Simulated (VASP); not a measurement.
# TaO2 (P-42_1m) in VASP: single point with PBEsol

Aim: the single point of TaO2 with PBEsol.

All numbers are computed with VASP 6.6.1; they aren't measurements. Logs are shortened: lines on timing, memory, paths and dates and some standing lists are left out, and cuts for length are marked.

## Step 1: The cell of the first run

Symmetry: P-42_1m, No. 113, tetragonal system. The conventional cell has a = 4.951 Å, b = 4.951 Å, c = 2.851 Å, α = 90.00°, β = 90.00°, γ = 90.00°. Ta (site symmetry 2mm) has 6 O at 2.01 to 2.07 Å within 2.7 Å. O (site symmetry m) has 3 Ta at 2.01 to 2.07 Å within 2.7 Å.

## Step 2: Single point, PBEsol (mode 4 (93.5 1/cm) frozen in, largest displacement +0.037 Å)

File INCAR:

```
SYSTEM = TaO2
ALGO = Normal
EDIFF = 1E-6
ENCUT = 520
GGA = PS
ISIF = 2
ISMEAR = 0
LASPH = .TRUE.
LCHARG = .TRUE.
LELF = .TRUE.
LREAL = .FALSE.
LVHAR = .TRUE.
LWAVE = .FALSE.
NBANDS = 32
NELM = 80
PREC = Accurate
SIGMA = 0.15
```

File KPOINTS:

```
k-points
0
G
  10 10 16
  0 0 0
```

File POSCAR:

```
TaO2
1.0
    4.9509447767      0.0000000000      0.0000000000
    0.0000000000      4.9509447767      0.0000000000
    0.0000000000      0.0000000000      2.8508241395
Ta O
2 4
Direct
    0.0000000000      0.0000000000      0.5131540909
    0.5000000000      0.5000000000     -0.0131540909
    0.7134360094      0.2865639906      0.4905257102
    0.2865639906      0.7134360094      0.4905257102
    0.2134360094      0.2134360094      0.0094742898
    0.7865639906      0.7865639906      0.0094742898
```

Potentials or basis: VASP PAW PBE potentials, release 64 (Ta_pv, O).

Started as:

```
> cat potpaw_PBE.64/Ta_pv/POTCAR potpaw_PBE.64/O/POTCAR > POTCAR
> mpirun -np 1 vasp_std > vasp.out
```

OUTCAR:

```text
SYSTEM = TaO2
   EDIFF = 1E-6
   ENCUT = 520
   GGA = PS
   ISIF = 2
   ISMEAR = 0
   LASPH = .TRUE.
   LREAL = .FALSE.
   NELM = 80
   PREC = Accurate

 ion  position               nearest neighbor table
   1  0.000  0.000  0.513-   3 2.01   4 2.01   5 2.06   6 2.06   5 2.07   6 2.07
   2  0.500  0.500  0.987-   5 2.01   6 2.01   3 2.06   4 2.06   3 2.07   4 2.07
   3  0.713  0.287  0.491-   1 2.01   2 2.06   2 2.07
   4  0.287  0.713  0.491-   1 2.01   2 2.06   2 2.07
   5  0.213  0.213  0.009-   2 2.01   1 2.06   1 2.07
   6  0.787  0.787  0.009-   2 2.01   1 2.06   1 2.07

  LATTYP: Found a simple tetragonal cell.
 ALAT       =     4.9509447767
 C/A-ratio  =     0.5758141664

  Lattice vectors:

 A1 = (   4.9509447767,   0.0000000000,   0.0000000000)
 A2 = (   0.0000000000,   4.9509447767,   0.0000000000)
 A3 = (   0.0000000000,   0.0000000000,   2.8508241395)

Analysis of symmetry for initial positions (statically):
=====================================================================
 Subroutine PRICEL returns:
 Original cell was already a primitive cell.

 Routine SETGRP: Setting up the symmetry group for a
 simple tetragonal supercell.

 Subroutine GETGRP returns: Found  8 space group operations
 (whereof  4 operations were pure point group operations)
 out of a pool of 16 trial point group operations.

The static configuration has the point symmetry C_2v.
 The point group associated with its full space group is D_2d.

Analysis of symmetry for dynamics (positions and initial velocities):
=====================================================================
 Subroutine PRICEL returns:
 Original cell was already a primitive cell.

 Routine SETGRP: Setting up the symmetry group for a
 simple tetragonal supercell.

 Subroutine GETGRP returns: Found  8 space group operations
 (whereof  4 operations were pure point group operations)
 out of a pool of 16 trial point group operations.

The dynamic configuration has the point symmetry C_2v.
 The point group associated with its full space group is D_2d.

 Subroutine INISYM returns: Found  8 space group operations
 (whereof  4 operations are pure point group operations),
 and found     1 'primitive' translations

----------------------------------------------------------------------------------------

                                     Primitive cell

  volume of cell :      69.8790

  direct lattice vectors                    reciprocal lattice vectors
     4.950944777  0.000000000  0.000000000     0.201981651  0.000000000  0.000000000
     0.000000000  4.950944777  0.000000000     0.000000000  0.201981651  0.000000000
     0.000000000  0.000000000  2.850824139     0.000000000  0.000000000  0.350775759

  length of vectors
     4.950944777  4.950944777  2.850824139     0.201981651  0.201981651  0.350775759

  position of ions in fractional coordinates (direct lattice)
     0.000000000  0.000000000  0.513154091
     0.500000000  0.500000000  0.986845909
     0.713436009  0.286563991  0.490525710
     0.286563991  0.713436009  0.490525710
     0.213436009  0.213436009  0.009474290
     0.786563991  0.786563991  0.009474290

  ion indices of the primitive-cell ions
   primitive index   ion index
                 1           1
                 2           2
                 3           3
                 4           4
                 5           5
                 6           6

----------------------------------------------------------------------------------------

 KPOINTS: k-points

Automatic generation of k-mesh.
 Grid dimensions read from file:
 generate k-points for:   10   10   16

 Generating k-lattice:

  Cartesian coordinates                     Fractional coordinates (reciprocal lattice)
     0.020198165  0.000000000  0.000000000     0.100000000  0.000000000  0.000000000
     0.000000000  0.020198165  0.000000000     0.000000000  0.100000000  0.000000000
     0.000000000  0.000000000  0.021923485     0.000000000  0.000000000  0.062500000

  Length of vectors
     0.020198165  0.020198165  0.021923485

  Shift w.r.t. Gamma in fractional coordinates (k-lattice)
     0.000000000  0.000000000  0.000000000

 Subroutine IBZKPT returns following result:
 ===========================================

 Found    189 irreducible k-points:

 Following reciprocal coordinates:
            Coordinates               Weight
  0.000000  0.000000  0.000000      1.000000
  0.100000  0.000000  0.000000      4.000000
  0.200000  0.000000  0.000000      4.000000
  0.300000  0.000000  0.000000      4.000000
  0.400000  0.000000  0.000000      4.000000
  0.500000  0.000000  0.000000      2.000000
[... 16 lines left out ...]
  0.100000  0.000000  0.062500      8.000000
  0.200000  0.000000  0.062500      8.000000
 [... further k-points ...]
   k-points           NKPTS =    189   k-points in BZ     NKDIM =    189   number of bands    NBANDS=     32
   number of dos      NEDOS =    301   number of ions     NIONS =      6
   total plane-waves  NPLWV =  38400
   dimension x,y,z NGX =    40 NGY =   40 NGZ =   24
   dimension x,y,z NGXF=    80 NGYF=   80 NGZF=   48
   ions per type =               2   4
   NGX,Y,Z   is equivalent  to a cutoff of  13.43, 13.43, 14.00 a.u.
   NGXF,Y,Z  is equivalent  to a cutoff of  26.86, 26.86, 27.99 a.u.
 SYSTEM =  TaO2
   PREC   = accura    normal or accurate (medium, high low for compatibility)
   ISTART =      0    job   : 0-new  1-cont  2-samecut
   ICHARG =      2    charge: 1-file 2-atom 10-const
   ISPIN  =      1    spin polarized calculation?
   LNONCOLLINEAR =      F non collinear calculations
   LSORBIT =      F    spin-orbit coupling
   LASPH  =      T    aspherical Exc in radial PAW
   ENCUT  =  520.0 eV  38.22 Ry    6.18 a.u.   9.21  9.21  5.30*2*pi/ulx,y,z
   NELM   =     80;   NELMIN=  2; NELMDL= -5     # of ELM steps
   EDIFF  = 0.1E-05   stopping-criterion for ELM
   LREAL  =      F    real-space projection
   EDIFFG = 0.1E-04   stopping-criterion for IOM
   NSW    =      0    number of steps for IOM
   IBRION =     -1    ionic relax: 0-MD 1-quasi-New 2-CG
   NFREE  =      0    steps in history (QN), initial steepest desc. (CG)
   ISIF   =      2    stress and relaxation
   ISYM   =      2    0-nonsym 1-usesym 2-fastsym
   POTIM  = 0.5000    time-step for ionic-motion
   TEBEG  =    0.0;   TEEND  =   0.0 temperature during run
   PSTRESS=    0.0 pullay stress
   NELECT =      46.0000    total number of electrons
   NUPDOWN=      -1.0000    fix difference up-down
   EMIN   =  10.00;   EMAX   =-10.00  energy-range for DOS
   EFERMI =   0.00;   METHOD = LEGACY
   ISMEAR =     0;   SIGMA  =   0.15  broadening in eV -4-tet -1-fermi 0-gaus
   EFERMI_NEDOS =   21; number of points for ismear=-14 and -15
   IALGO  =     38    algorithm
   IMIX   =      4    mixing-type and parameters
     AMIX     =   0.40;   BMIX     =  1.00
     AMIX_MAG =   1.60;   BMIX_MAG =  1.00
  volume/ion in A,a.u.               =      11.65        78.59
  Fermi-wavevector in a.u.,A,eV,Ry     =   1.424116  2.691188 27.594047  2.028105
  Thomas-Fermi vector in A             =   2.544641
   LORBIT       =      0    0 simple, 1 ext, 2 COOP (PROOUT), +10 PAW based schemes
   GGA     = PS    functional components
   LHFCALC =     F    Hartree Fock is set to
   AEXX    =    0.0000 exact exchange contribution
   IVDW    =     0    specifies the selected vdW correction
   LEPSILON=     F    determine dielectric tensor
   LRPA    =     F    only Hartree local field effects (RPA)
 non-spin polarized calculation
 Gauss-broadening in eV      SIGMA  =   0.15
  energy-cutoff  :      520.00
  volume of cell :       69.88
 maximum number of plane-waves:      1914
 NGX is ok and might be reduce to    40
   NGX = 19   NGY = 19   NGZ = 11

 number of electron      45.9999985 magnetization

 Free energy of the ion-electron system (eV)
  ---------------------------------------------------
  ext. energy  EPLUGINS =         0.00000000
  ---------------------------------------------------
  free energy    TOTEN  =       -61.76304442 eV

  energy without entropy =      -61.73846849  energy(sigma->0) =      -61.75075645

 E-fermi :   5.6087     XC(G=0): -11.7267

 val. band max:        5.6068262880   @ k =   0.3000   0.3000   0.3750
 cond. band min:       5.6125274820   @ k =   0.4000   0.0000   0.3125
 fundamental gap:      0.0057011940
 Fermi energy:         5.6086760196

 k-point     1 :       0.0000    0.0000    0.0000
  band No.  band energies     occupation
      1     -30.8420      2.00000
      2     -30.8420      2.00000
      3     -30.5321      2.00000
      4     -30.5321      2.00000
      5     -30.1600      2.00000
      6     -30.1301      2.00000
[... 24 lines left out ...]
     31      11.9133      0.00000
     32      11.9133      0.00000

 k-point     2 :       0.1000    0.0000    0.0000
  band No.  band energies     occupation
      1     -30.8394      2.00000
      2     -30.8393      2.00000
      3     -30.5353      2.00000
      4     -30.5352      2.00000
      5     -30.1592      2.00000
      6     -30.1309      2.00000
[... 24 lines left out ...]
     31      11.8477      0.00000
     32      11.8553      0.00000

 k-point     3 :       0.2000    0.0000    0.0000
  band No.  band energies     occupation
      1     -30.8323      2.00000
      2     -30.8318      2.00000
      3     -30.5440      2.00000
      4     -30.5435      2.00000
      5     -30.1571      2.00000
      6     -30.1330      2.00000
[... 24 lines left out ...]
     31      11.6676      0.00000
     32      11.6928      0.00000

 k-point     4 :       0.3000    0.0000    0.0000
  band No.  band energies     occupation
      1     -30.8228      2.00000
      2     -30.8220      2.00000
      3     -30.5553      2.00000
      4     -30.5545      2.00000
      5     -30.1538      2.00000
      6     -30.1363      2.00000
[... 654 lines left out ...]
     31      11.8715      0.00000
     32      11.8715      0.00000

 k-point    23 :       0.1000    0.0000    0.0625
  band No.  band energies     occupation
      1     -30.8345      2.00000
      2     -30.8344      2.00000
      3     -30.5291      2.00000
      4     -30.5289      2.00000
      5     -30.1988      2.00000
      6     -30.1714      2.00000
[... 24 lines left out ...]
     31      11.7995      0.00000
     32      11.8061      0.00000

 k-point    24 :       0.2000    0.0000    0.0625
  band No.  band energies     occupation
      1     -30.8278      2.00000
      2     -30.8273      2.00000
      3     -30.5375      2.00000
      4     -30.5369      2.00000
      5     -30.1967      2.00000
      6     -30.1733      2.00000
[... 24 lines left out ...]
     31      11.6013      0.00000
     32      11.6232      0.00000

 [... further k-points ...]
[... 5 lines left out ...]
  --------------------------------------------------------------------------------------
  -------------------------------------------------------------------------------------
  Total        0.2159828      0.2159828      0.4453478     -0.0000000      0.0000000      0.0000000
  in kB        4.9520276      4.9520276     10.2108834     -0.0000000      0.0000000      0.0000000
  external PRESSURE =       6.7049796 kB  Pullay stress =       0.0000000 kB

 VOLUME and BASIS-vectors are now :
 -----------------------------------------------------------------------------
  energy-cutoff  :      520.00
  volume of cell :       69.88
      direct lattice vectors                 reciprocal lattice vectors
     4.950944777  0.000000000  0.000000000     0.201981651  0.000000000  0.000000000
     0.000000000  4.950944777  0.000000000     0.000000000  0.201981651  0.000000000
     0.000000000  0.000000000  2.850824139     0.000000000  0.000000000  0.350775759

 POSITION                                       TOTAL-FORCE (eV/Angst)
 -----------------------------------------------------------------------------------
      0.00000      0.00000      1.46291         0.000000      0.000000     -0.224190
      2.47547      2.47547      2.81332         0.000000      0.000000      0.224190
      3.53218      1.41876      1.39840         0.010152     -0.010152      0.010438
      1.41876      3.53218      1.39840        -0.010152      0.010152      0.010438
      1.05671      1.05671      0.02701         0.010152      0.010152     -0.010438
      3.89423      3.89423      0.02701        -0.010152     -0.010152     -0.010438
 -----------------------------------------------------------------------------------
    total drift:                               -0.000000     -0.000000     -0.000000

  FREE ENERGIE OF THE ION-ELECTRON SYSTEM (eV)
  ---------------------------------------------------
  free  energy   TOTEN  =       -61.7630444210 eV

  energy  without entropy=      -61.7384684874  energy(sigma->0) =      -61.75075645
```

Wall time 11 min (1 thread of AMD EPYC 7R13, shared host); peak memory 0.4 GiB.

Results:

* Free energy: -61.7630 eV
* Pressure: 0.7 GPa
* Largest force: 0.224 eV/Å
* Band gap on the k mesh: zero (band 23 reaches 6.76 eV, above the bottom of band 24 at 4.00 eV)

Forces on the atoms (eV/Å):
```
Ta   0.000  0.000 -0.224
Ta   0.000  0.000  0.224
O    0.010 -0.010  0.010
O   -0.010  0.010  0.010
O    0.010  0.010 -0.010
O   -0.010 -0.010 -0.010
```

Caveat: the cell differs from its parent crystal (mode 4 (93.5 1/cm) frozen in, largest displacement +0.037 Å); the PAW data sets were made with another functional, which shifts forces and pressure a little; spin-orbit coupling is left out, which moves the levels of the heavy elements.
